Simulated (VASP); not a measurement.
Consider SrHfO3, space group C2.

It takes space group Amm2 (No. 38, orthorhombic). Conventional cell: a = 4.077 Å, b = 5.766 Å, c = 5.766 Å, α = 90.00°, β = 90.00°, γ = 90.00°. Nearest to Hf lie 6 O at 2.04 Å. Sr has 12 O at 2.87 to 2.89 Å nearest. Nearest to O lie 2 Hf at 2.04 Å and 4 Sr at 2.88 to 2.89 Å. O has 2 Hf at 2.04 Å and 4 Sr at 2.87 to 2.89 Å nearest. Farther neighbours and most contacts between anions are not listed. That group holds within 0.01 Å; judged at 0.001 Å it is C2 (No. 5).

```cif
data_structure
_symmetry_space_group_name_H-M 'P 1'
_symmetry_Int_Tables_number 1
_cell_length_a 4.0771
_cell_length_b 4.0771
_cell_length_c 4.0771
_cell_angle_alpha 90.000
_cell_angle_beta 90.000
_cell_angle_gamma 90.000
_cell_volume 67.77
loop_
_atom_site_label
_atom_site_type_symbol
_atom_site_fract_x
_atom_site_fract_y
_atom_site_fract_z
_atom_site_occupancy
Hf1 Hf 0.00000 0.00000 0.00000 1
Sr2 Sr 0.50000 0.50000 0.50000 1
O3 O 0.50000 0.99942 0.99857 1
O4 O 0.00152 0.50000 0.00143 1
O5 O 0.99848 0.00058 0.50000 1
```

Method: LDA, displaced atoms; plane waves and PAW (Hf_sv_GW, Sr_sv, O) (VASP 6.6.1). Run with mode (cm-1) 99.64, amplitude 0.05, one of each group on, PAW datasets (Hf_sv_GW, Sr_sv, O), PAW release PBE 64, 6×6×6 k-mesh, ENCUT 520 eV, ISMEAR 0, SIGMA 0.01 eV.

What does the calculation give for the Born effective charge?

Neutrality makes the Born charges add up to zero. The most electronegative element, O, alone carries negative charge. Symmetry leaves 4 kinds of site among the 5 atoms, and equivalent atoms share their principal values. Mean Born effective charge: Hf1 5.82, Sr2 2.58, O3 -2.80 e.

Born effective charge (e), principal values of the symmetric part by kind of site:

| atom | atoms with these values | low | middle | high | mean |
| --- | --- | --- | --- | --- | --- |
| Hf1 | 1 | 5.82 | 5.82 | 5.82 | 5.82 |
| Sr2 | 1 | 2.58 | 2.58 | 2.58 | 2.58 |
| O3 | 3 | -4.64 | -1.88 | -1.88 | -2.80 |

In full for Sr2:

```
2.58 0.00 0.00
0.00 2.58 0.00
0.00 0.00 2.58
```

Measured cost: 9.4 min on 2 MPI ranks of AMD EPYC 9R45 (Zen 5), shared host (VASP, dielectric response, LDA, SrHfO3, 5 atoms, k-mesh 6×6×6, cutoff 520 eV).

[Lines on the potential files, build, host, timing and source positions are cut from VASP's logs without a mark.]

[Logs are printed without paths, hosts, clocks, repeated set-up lines and the standing remarks that a program may print on its own settings, such as how far it seeks lower states.]

[Hosts, paths, dates, database ids (printed as entryN), source tags and the programs' standing remarks are cut or masked in the printed files.]
